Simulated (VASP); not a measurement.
# Si (I2_13) in VASP: single point with PBE

Aim: the single point of Si with PBE.

Everything below comes from runs of VASP 6.6.1. Logs are shortened: lines on timing, memory, paths and dates and some standing lists are left out, and cuts for length are marked.

### Step 1. The cell of the first run

It takes space group I2_13 (No. 199, cubic). The conventional cell has a = 7.927 Å, b = 7.927 Å, c = 7.927 Å, α = 90.00°, β = 90.00°, γ = 90.00°. Si (site symmetry 1) has 8 Si at 2.38 to 3.08 Å within 3.1 Å.

### Step 2. Single point, PBE

Input file INCAR:

```
PREC = Accurate
ENCUT = 520
EDIFF = 1E-6
ISMEAR = 0
SIGMA = 0.1
LREAL = F
LASPH = T
NELM = 60
ALGO = Normal
ISIF = 2
LWAVE = F
LCHARG = T
GGA = PE
LELF = T
LVHAR = T
NBANDS = 36
```

Input file KPOINTS:

```
regular mesh
0
Gamma
  4 4 4
```

Input file POSCAR:

```
Si
1.0
   -3.9633268130      3.9633268130      3.9633268130
    3.9633268130     -3.9633268130      3.9633268130
    3.9633268130      3.9633268130     -3.9633268130
Si
12
Direct
    0.2559153632      0.0541264846      0.5880742446
    0.7982111214      0.2440846368      0.8321588814
    0.6678411186      0.9119257554      0.9660522400
    0.4458735154      0.7017888786      0.5339477600
    0.2440846368      0.8321588814      0.7982111214
    0.8321588814      0.7982111214      0.2440846368
    0.7017888786      0.5339477600      0.4458735154
    0.5880742446      0.2559153632      0.0541264846
    0.5339477600      0.4458735154      0.7017888786
    0.9119257554      0.9660522400      0.6678411186
    0.0541264846      0.5880742446      0.2559153632
    0.9660522400      0.6678411186      0.9119257554
```

Potentials or basis: VASP PAW PBE potentials, release 64 (Si).

Started as:

```sh
> cat potpaw_PBE.64/Si/POTCAR > POTCAR
> mpirun -np 1 vasp_std > vasp.out
```

OUTCAR:

```text
PREC = Accurate
   ENCUT = 520
   EDIFF = 1E-6
   ISMEAR = 0
   LREAL = F
   LASPH = T
   NELM = 60
   ISIF = 2
   GGA = PE

 ion  position               nearest neighbor table
   1  0.256  0.054  0.588-   9 2.38   5 2.42   6 2.52  10 2.52   8 2.73  11 2.73   4 3.08   2 3.08

   2  0.798  0.244  0.832-  10 2.38   8 2.42  11 2.52  12 2.52   3 2.73   9 2.73   4 3.08   1 3.08

   3  0.668  0.912  0.966-   6 2.38   4 2.42   5 2.52   8 2.52   9 2.73   2 2.73  10 3.08  12 3.08

   4  0.446  0.702  0.534-  11 2.38   3 2.42   7 2.52   9 2.52  10 2.73   5 2.73   1 3.08   2 3.08

   5  0.244  0.832  0.798-  12 2.38   1 2.42   8 2.52   3 2.52  10 2.73   4 2.73  11 3.08   7 3.08

   6  0.832  0.798  0.244-   3 2.38  11 2.42  10 2.52   1 2.52  12 2.73   7 2.73   9 3.08   8 3.08

   7  0.702  0.534  0.446-   8 2.38  10 2.42   4 2.52   9 2.52  12 2.73   6 2.73  11 3.08   5 3.08

   8  0.588  0.256  0.054-   7 2.38   2 2.42   5 2.52   3 2.52   1 2.73  11 2.73   9 3.08   6 3.08

   9  0.534  0.446  0.702-   1 2.38  12 2.42   7 2.52   4 2.52   3 2.73   2 2.73   8 3.08   6 3.08

  10  0.912  0.966  0.668-   2 2.38   7 2.42   6 2.52   1 2.52   4 2.73   5 2.73   3 3.08  12 3.08

  11  0.054  0.588  0.256-   4 2.38   6 2.42   2 2.52  12 2.52   8 2.73   1 2.73   7 3.08   5 3.08

  12  0.966  0.668  0.912-   5 2.38   9 2.42   2 2.52  11 2.52   7 2.73   6 2.73  10 3.08   3 3.08

  LATTYP: Found a body centered cubic cell.
 ALAT       =     7.9266536260

  Lattice vectors:

 A1 = (  -3.9633268130,   3.9633268130,   3.9633268130)
 A2 = (   3.9633268130,  -3.9633268130,   3.9633268130)
 A3 = (   3.9633268130,   3.9633268130,  -3.9633268130)

Analysis of symmetry for initial positions (statically):
=====================================================================
 Subroutine PRICEL returns:
 Original cell was already a primitive cell.

 Routine SETGRP: Setting up the symmetry group for a
 body centered cubic supercell.

 Subroutine GETGRP returns: Found 12 space group operations
 (whereof  3 operations were pure point group operations)
 out of a pool of 48 trial point group operations.

The static configuration has the point symmetry C_3 .
 The point group associated with its full space group is T   .

Analysis of symmetry for dynamics (positions and initial velocities):
=====================================================================
 Subroutine PRICEL returns:
 Original cell was already a primitive cell.

 Routine SETGRP: Setting up the symmetry group for a
 body centered cubic supercell.

 Subroutine GETGRP returns: Found 12 space group operations
 (whereof  3 operations were pure point group operations)
 out of a pool of 48 trial point group operations.

The dynamic configuration has the point symmetry C_3 .
 The point group associated with its full space group is T   .

 Subroutine INISYM returns: Found 12 space group operations
 (whereof  3 operations are pure point group operations),
 and found     1 'primitive' translations

----------------------------------------------------------------------------------------

                                     Primitive cell

  volume of cell :     249.0231

  direct lattice vectors                    reciprocal lattice vectors
    -3.963326813  3.963326813  3.963326813     0.000000000  0.126156642  0.126156642
     3.963326813 -3.963326813  3.963326813     0.126156642  0.000000000  0.126156642
     3.963326813  3.963326813 -3.963326813     0.126156642  0.126156642  0.000000000

  length of vectors
     6.864683407  6.864683407  6.864683407     0.178412433  0.178412433  0.178412433

  position of ions in fractional coordinates (direct lattice)
     0.255915363  0.054126485  0.588074245
     0.798211121  0.244084637  0.832158881
     0.667841119  0.911925755  0.966052240
     0.445873515  0.701788879  0.533947760
     0.244084637  0.832158881  0.798211121
     0.832158881  0.798211121  0.244084637
     0.701788879  0.533947760  0.445873515
     0.588074245  0.255915363  0.054126485
     0.533947760  0.445873515  0.701788879
     0.911925755  0.966052240  0.667841119
     0.054126485  0.588074245  0.255915363
     0.966052240  0.667841119  0.911925755

  ion indices of the primitive-cell ions
   primitive index   ion index
                 1           1
                 2           2
                 3           3
                 4           4
                 5           5
                 6           6
                 7           7
                 8           8
                 9           9
                10          10
                11          11
                12          12

----------------------------------------------------------------------------------------

 KPOINTS: regular mesh

Automatic generation of k-mesh.
 Grid dimensions read from file:
 generate k-points for:    4    4    4

 Generating k-lattice:

  Cartesian coordinates                     Fractional coordinates (reciprocal lattice)
     0.000000000  0.031539160  0.031539160     0.250000000  0.000000000  0.000000000
     0.031539160  0.000000000  0.031539160     0.000000000  0.250000000  0.000000000
     0.031539160  0.031539160  0.000000000     0.000000000  0.000000000  0.250000000

  Length of vectors
     0.044603108  0.044603108  0.044603108

  Shift w.r.t. Gamma in fractional coordinates (k-lattice)
     0.000000000  0.000000000  0.000000000

 Subroutine IBZKPT returns following result:
 ===========================================

 Found      8 irreducible k-points:

 Following reciprocal coordinates:
            Coordinates               Weight
  0.000000  0.000000  0.000000      1.000000
  0.250000  0.000000  0.000000     12.000000
  0.500000  0.000000  0.000000      6.000000
  0.250000  0.250000  0.000000     24.000000
  0.250000  0.250000  0.250000      2.000000
 -0.250000  0.250000  0.250000      6.000000
  0.500000  0.500000  0.250000     12.000000
  0.500000  0.500000  0.500000      1.000000
   k-points           NKPTS =      8   k-points in BZ     NKDIM =      8   number of bands    NBANDS=     36
   number of dos      NEDOS =    301   number of ions     NIONS =     12
   total plane-waves  NPLWV = 157464
   dimension x,y,z NGX =    54 NGY =   54 NGZ =   54
   dimension x,y,z NGXF=   108 NGYF=  108 NGZF=  108
   ions per type =              12
   NGX,Y,Z   is equivalent  to a cutoff of  13.08, 13.08, 13.08 a.u.
   NGXF,Y,Z  is equivalent  to a cutoff of  26.15, 26.15, 26.15 a.u.
 SYSTEM =  unknown system
   PREC   = accura    normal or accurate (medium, high low for compatibility)
   ISTART =      0    job   : 0-new  1-cont  2-samecut
   ICHARG =      2    charge: 1-file 2-atom 10-const
   ISPIN  =      1    spin polarized calculation?
   LNONCOLLINEAR =      F non collinear calculations
   LSORBIT =      F    spin-orbit coupling
   LASPH  =      T    aspherical Exc in radial PAW
   ENCUT  =  520.0 eV  38.22 Ry    6.18 a.u.  12.76 12.76 12.76*2*pi/ulx,y,z
   NELM   =     60;   NELMIN=  2; NELMDL= -5     # of ELM steps
   EDIFF  = 0.1E-05   stopping-criterion for ELM
   LREAL  =      F    real-space projection
   EDIFFG = 0.1E-04   stopping-criterion for IOM
   NSW    =      0    number of steps for IOM
   IBRION =     -1    ionic relax: 0-MD 1-quasi-New 2-CG
   NFREE  =      0    steps in history (QN), initial steepest desc. (CG)
   ISIF   =      2    stress and relaxation
   ISYM   =      2    0-nonsym 1-usesym 2-fastsym
   POTIM  = 0.5000    time-step for ionic-motion
   TEBEG  =    0.0;   TEEND  =   0.0 temperature during run
   PSTRESS=    0.0 pullay stress
   NELECT =      48.0000    total number of electrons
   NUPDOWN=      -1.0000    fix difference up-down
   EMIN   =  10.00;   EMAX   =-10.00  energy-range for DOS
   EFERMI =   0.00;   METHOD = LEGACY
   ISMEAR =     0;   SIGMA  =   0.10  broadening in eV -4-tet -1-fermi 0-gaus
   EFERMI_NEDOS =   21; number of points for ismear=-14 and -15
   IALGO  =     38    algorithm
   IMIX   =      4    mixing-type and parameters
     AMIX     =   0.40;   BMIX     =  1.00
     AMIX_MAG =   1.60;   BMIX_MAG =  1.00
  volume/ion in A,a.u.               =      20.75       140.04
  Fermi-wavevector in a.u.,A,eV,Ry     =   0.945675  1.787067 12.167713  0.894302
  Thomas-Fermi vector in A             =   2.073600
   LORBIT       =      0    0 simple, 1 ext, 2 COOP (PROOUT), +10 PAW based schemes
   GGA     = PE    functional components
   LHFCALC =     F    Hartree Fock is set to
   AEXX    =    0.0000 exact exchange contribution
   IVDW    =     0    specifies the selected vdW correction
   LEPSILON=     F    determine dielectric tensor
   LRPA    =     F    only Hartree local field effects (RPA)
 non-spin polarized calculation
 Gauss-broadening in eV      SIGMA  =   0.10
  energy-cutoff  :      520.00
  volume of cell :      249.02
 maximum number of plane-waves:      6724
 NGX is ok and might be reduce to    54
   NGX = 25   NGY = 25   NGZ = 25

 number of electron      48.0000000 magnetization

 Free energy of the ion-electron system (eV)
  ---------------------------------------------------
  ext. energy  EPLUGINS =         0.00000000
  ---------------------------------------------------
  free energy    TOTEN  =       -57.06128550 eV

  energy without entropy =      -57.04944725  energy(sigma->0) =      -57.05536637

 E-fermi :   5.8126     XC(G=0):  -9.1541

 val. band max:        5.7116274147   @ k =   0.5000   0.5000   0.2500
 cond. band min:       5.9196990633   @ k =   0.0000   0.0000   0.0000
 fundamental gap:      0.2080716486
 Fermi energy:         5.8126050443

 k-point     1 :       0.0000    0.0000    0.0000
  band No.  band energies     occupation
      1      -7.4176      2.00000
      2      -4.2021      2.00000
      3      -4.2021      2.00000
      4      -4.2021      2.00000
      5      -3.0894      2.00000
      6      -3.0894      2.00000
[... 28 lines left out ...]
     35       9.2495      0.00000
     36       9.3287      0.00000
[... 242 lines left out ...]
      6      -3.5053      2.00000
[... 28 lines left out ...]
     35      10.0854      0.00000
     36      10.0854      0.00000

------------------------ aborting loop because EDIFF is reached ----------------------------------------

  FORCE on cell =-STRESS in cart. coord.  units (eV):
  Direction    XX          YY          ZZ          XY          YZ          ZX
  --------------------------------------------------------------------------------------
  -------------------------------------------------------------------------------------
  Total        0.0865139      0.0865139      0.0865139      0.0000000      0.0000000      0.0000000
  in kB        0.5566177      0.5566177      0.5566177      0.0000000      0.0000000      0.0000000
  external PRESSURE =       0.5566177 kB  Pullay stress =       0.0000000 kB

 VOLUME and BASIS-vectors are now :
 -----------------------------------------------------------------------------
  energy-cutoff  :      520.00
  volume of cell :      249.02
      direct lattice vectors                 reciprocal lattice vectors
    -3.963326813  3.963326813  3.963326813     0.000000000  0.126156642  0.126156642
     3.963326813 -3.963326813  3.963326813     0.126156642  0.000000000  0.126156642
     3.963326813  3.963326813 -3.963326813     0.126156642  0.126156642  0.000000000

 POSITION                                       TOTAL-FORCE (eV/Angst)
 -----------------------------------------------------------------------------------
      1.53098      3.13049     -1.10193         0.001989     -0.004964     -0.001398
      1.10193      5.49430      0.83284         0.001398      0.001989      0.004964
      4.79617      2.86139      2.43235         0.004964     -0.001398     -0.001989
      3.13049      1.10193      2.43235        -0.004964      0.001398     -0.001989
      5.49430      0.83284      1.10193         0.001989      0.004964      0.001398
      0.83284      1.10193      5.49430         0.004964      0.001398      0.001989
      1.10193      2.43235      3.13049         0.001398     -0.001989     -0.004964
     -1.10193      1.53098      3.13049        -0.001398      0.001989     -0.004964
      2.43235      3.13049      1.10193        -0.001989     -0.004964      0.001398
      2.86139      2.43235      4.79617        -0.001398     -0.001989      0.004964
      3.13049     -1.10193      1.53098        -0.004964     -0.001398      0.001989
      2.43235      4.79617      2.86139        -0.001989      0.004964     -0.001398
 -----------------------------------------------------------------------------------
    total drift:                                0.000000      0.000000      0.000000

  FREE ENERGIE OF THE ION-ELECTRON SYSTEM (eV)
  ---------------------------------------------------
  free  energy   TOTEN  =       -57.0612855019 eV

  energy  without entropy=      -57.0494472475  energy(sigma->0) =      -57.05536637
```

It took 1.9 min on 1 thread of Intel Xeon Platinum 8375C at 2.90GHz (Ice Lake), shared host; peak memory 0.39 GiB.

Results:

```
Free energy            : -57.0613 eV
Pressure               : 0.1 GPa
Largest force          : 0.006 eV/Å
Band gap on the k mesh : zero (band 24 reaches 6.09 eV, above the bottom of band 25 at 5.16 eV)
```

Forces in eV/Å, atoms in the order of the input:
```
Si   0.002 -0.005 -0.001
Si   0.001  0.002  0.005
Si   0.005 -0.001 -0.002
Si  -0.005  0.001 -0.002
Si   0.002  0.005  0.001
Si   0.005  0.001  0.002
Si   0.001 -0.002 -0.005
Si  -0.001  0.002 -0.005
Si  -0.002 -0.005  0.001
Si  -0.001 -0.002  0.005
Si  -0.005 -0.001  0.002
Si  -0.002  0.005 -0.001
```

Levels at points of the mesh, in eV from the Fermi level:
| k point | band 22 | band 23 | band 24 | band 25 | band 26 | band 27 |
| --- | --- | --- | --- | --- | --- | --- |
| (0.00, 0.00, 0.00) | -0.60 | 0.11 | 0.11 | 0.15 | 0.15 | 0.15 |
| (0.50, 0.00, 0.00) | -0.98 | -0.67 | 0.27 | 0.36 | 0.57 | 0.59 |
| (0.50, 0.50, 0.50) | -1.84 | -0.92 | -0.65 | -0.65 | -0.65 | 0.56 |
